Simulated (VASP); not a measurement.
# Settings for HfO₂: self-consistent run

HfO₂, P1 (no. 1), 54 atoms in the cell. PBEsol; PAW potentials Hf_pv, O (PBE set). VASP 6.6.1.

Wanted: energy within 2 meV/atom; forces within 0.01 eV/Å.

What the run is for: forces in a large cell; Accuracy asked: standard; Cell repeated: 3 × 3 × 2.

POSCAR:
```
HfO2
1.0
    0.0000000000      7.6725000000      7.6725000000
    7.6725000000      0.0000000000      7.6725000000
    5.1150000000      5.1150000000      0.0000000000
Hf O
18 36
Direct
   -0.0023100000      0.0019630000      0.0081640000
   -0.0001300000      0.0020100000      0.4885040000
    0.0000450000      0.3330030000     -0.0040500000
   -0.0000360000      0.3302690000      0.5078910000
    0.0013280000      0.6596260000      0.0013120000
   -0.0000230000      0.6703450000      0.4898280000
    0.3336880000     -0.0003420000     -0.0000550000
    0.3307750000     -0.0025200000      0.5068540000
    0.3313380000      0.3304740000      0.0116730000
    0.3347380000      0.3226940000      0.5116350000
    0.3352710000      0.6639680000      0.0045870000
    0.3353120000      0.6640040000      0.4950000000
    0.6600660000      0.0007940000      0.0025760000
    0.6651300000     -0.0023120000      0.4994760000
    0.6652480000      0.3323570000      0.0009140000
[... 26 lines left out ...]
    0.0842970000      0.7526780000      0.6198900000
    0.4217250000      0.0799980000      0.1238500000
    0.4171440000      0.0842370000      0.6237070000
    0.4162860000      0.4153810000      0.1281710000
    0.4134660000      0.4116250000      0.6277630000
    0.4189560000      0.7456500000      0.1289990000
    0.4158350000      0.7485530000      0.6275490000
    0.7514550000      0.0879820000      0.1146550000
    0.7514910000      0.0838050000      0.6237090000
    0.7498900000      0.4141930000      0.1292610000
    0.7497320000      0.4269760000      0.6200040000
    0.7507570000      0.7537090000      0.1189240000
    0.7552750000      0.7486790000      0.6239610000
```

The series start from Plane-wave cutoff (eV): 460; Projection operators (LREAL): Auto, ROPT -0.00025; Precision mode (PREC): Normal; Electronic threshold (eV): 1e-5; Parallel layout: defaults; Program: vasp_std; Bands a block (NSIM): NSIM=4. Each series keeps the choices made before it, and each single choice may use up half of a tolerance.

## Plane-wave cutoff (eV)

| Plane-wave cutoff (eV) | Energy less reference (meV/atom) | Forces, largest deviation (eV/Å) | SCF iterations | Time (s) |
|---|---|---|---|---|
| 360 | -13.1 | 0.057 | 15 | 24 |
| 400 | -9.9 | 0.010 | 15 | 22 |
| 460 | 0.4 | 0.005 | 15 | 33 |
| 520 | 2.3 | 0.007 | 15 | 29 |
| 640 (reference) | 0.0 | 0.000 | 15 | 42 |

Chosen: 640; the next looser run is off by more than half of the tolerance, so convergence isn't shown beyond this value.

## Projection operators (LREAL)

| Projection operators (LREAL) | Energy less reference (meV/atom) | Forces, largest deviation (eV/Å) | SCF iterations | Time (s) |
|---|---|---|---|---|
| Auto, ROPT -0.005 | -5.4 | 0.202 | 15 | 37 |
| Auto, ROPT -0.002 | 0.0 | 0.040 | 15 | 38 |
| Auto, ROPT -0.001 | 0.2 | 0.035 | 15 | 38 |
| Auto, ROPT -0.0005 | -0.5 | 0.030 | 15 | 39 |
| Auto, ROPT -0.00025 | -0.2 | 0.004 | 15 | 42 |
| Auto, ROPT -0.0001 | -0.2 | 0.001 | 15 | 46 |
| False (reference) | 0.0 | 0.000 | 15 | 63 |

Chosen: Auto, ROPT -0.00025, the loosest value from which every tighter one stays within half of the tolerance.

## Precision mode (PREC)

| Precision mode (PREC) | Energy less reference (meV/atom) | Forces, largest deviation (eV/Å) | SCF iterations | Time (s) |
|---|---|---|---|---|
| SingleN | -0.4 | 0.009 | 15 | 38 |
| Normal | 0.0 | 0.004 | 15 | 42 |
| Accurate (reference) | 0.0 | 0.000 | 15 | 79 |

Chosen: Normal.

## Electronic threshold (eV)

| Electronic threshold (eV) | Energy less reference (meV/atom) | Forces, largest deviation (eV/Å) | SCF iterations | Time (s) |
|---|---|---|---|---|
| 0.001 | 0.0 | 0.005 | 11 | 32 |
| 0.0001 | 0.0 | 0.001 | 13 | 35 |
| 1e-5 | 0.0 | 0.000 | 15 | 42 |
| 1e-6 | 0.0 | 0.000 | 16 | 46 |
| 1e-7 (reference) | 0.0 | 0.000 | 20 | 58 |

Chosen: 0.001.

## Parallel layout

| Parallel layout | Energy less reference (meV/atom) | Forces, largest deviation (eV/Å) | SCF iterations | Time (s) |
|---|---|---|---|---|
| defaults | 0.0 | 0.000 | 11 | 32 |
| NCORE=2 | 0.0 | 0.000 | 11 | 34 |
| NCORE=4 | 0.0 | 0.001 | 11 | 31 |
| NCORE=8 | 0.0 | 0.001 | 11 | 29 |
| NPAR=2 | 0.0 | 0.001 | 11 | 29 |

Chosen: defaults; no other choice that stays within half of the tolerance saves 30 % of the time.

## Program

| Program | Energy less reference (meV/atom) | Forces, largest deviation (eV/Å) | SCF iterations | Time (s) |
|---|---|---|---|---|
| vasp_std | 0.0 | 0.000 | 11 | 32 |
| vasp_gam | 0.0 | 0.002 | 11 | 29 |

Chosen: vasp_std.

## Bands a block (NSIM)

| Bands a block (NSIM) | Energy less reference (meV/atom) | Forces, largest deviation (eV/Å) | SCF iterations | Time (s) |
|---|---|---|---|---|
| NSIM=4 | 0.0 | 0.000 | 11 | 32 |
| NSIM=1 | 0.0 | 0.000 | 11 | 39 |
| NSIM=2 | 0.0 | 0.000 | 11 | 38 |
| NSIM=8 | 0.0 | 0.004 | 11 | 38 |
| NSIM=16 | 0.0 | 0.002 | 11 | 34 |

Chosen: NSIM=4.

## All choices together

| Input | Energy less reference (meV/atom) | Forces, largest deviation (eV/Å) | Time (s) |
|---|---|---|---|
| the program's defaults (naive) | -9.6 | 0.380 | 28 |
| chosen settings | -0.2 | 0.006 | 32 |
| reference settings throughout | 0.0 | 0.000 | 115 |

The chosen settings stay within the tolerance of the reference run, but the reference itself isn't shown to be converged in: Plane-wave cutoff (eV).

## The input

INCAR:
```
SYSTEM = HfO2
GGA = PS
ISMEAR = 0
SIGMA = 0.03
LWAVE = .False.
LCHARG = .False.
ISIF = 2
ISYM = 0
PREC = Normal
LASPH = .True.
LREAL = Auto
ALGO = Normal
EDIFF = 0.001
NELM = 120
GGA_COMPAT = .False.
ENCUT = 640
EFERMI = MIDGAP
ROPT = -0.00025 -0.00025
NSIM = 4
```

KPOINTS:
```
k-points
0
Gamma
  1 1 1
```

Commands:
```
cat potpaw_PBE.64/Hf_pv/POTCAR potpaw_PBE.64/O/POTCAR > POTCAR
mpirun -np 8 vasp_std > vasp.out
```

Limits: Only the k mesh 1 × 1 × 1 was run, so its error is untested.

The chosen input took VASP 6.6.1 32 s on 8 cores (Intel Xeon Platinum 8375C @ 2.90GHz (Ice Lake)), a shared host.

## An input that fails: Gamma-only program on a mesh of k points

VASP's message: You are using the Gamma-point-only version with more than one k-point or some other non-Gamma k-point.

k mesh: 1 × 1 × 1 becomes 2 × 2 × 2.

Changes against the starting input:
```
- NELM = 120
+ NELM = 63
- vasp_std
+ vasp_gam
(KPOINTS)
-k-points
+Automatic mesh
-  1 1 1
+  2 2 2
+  0 0 0
```
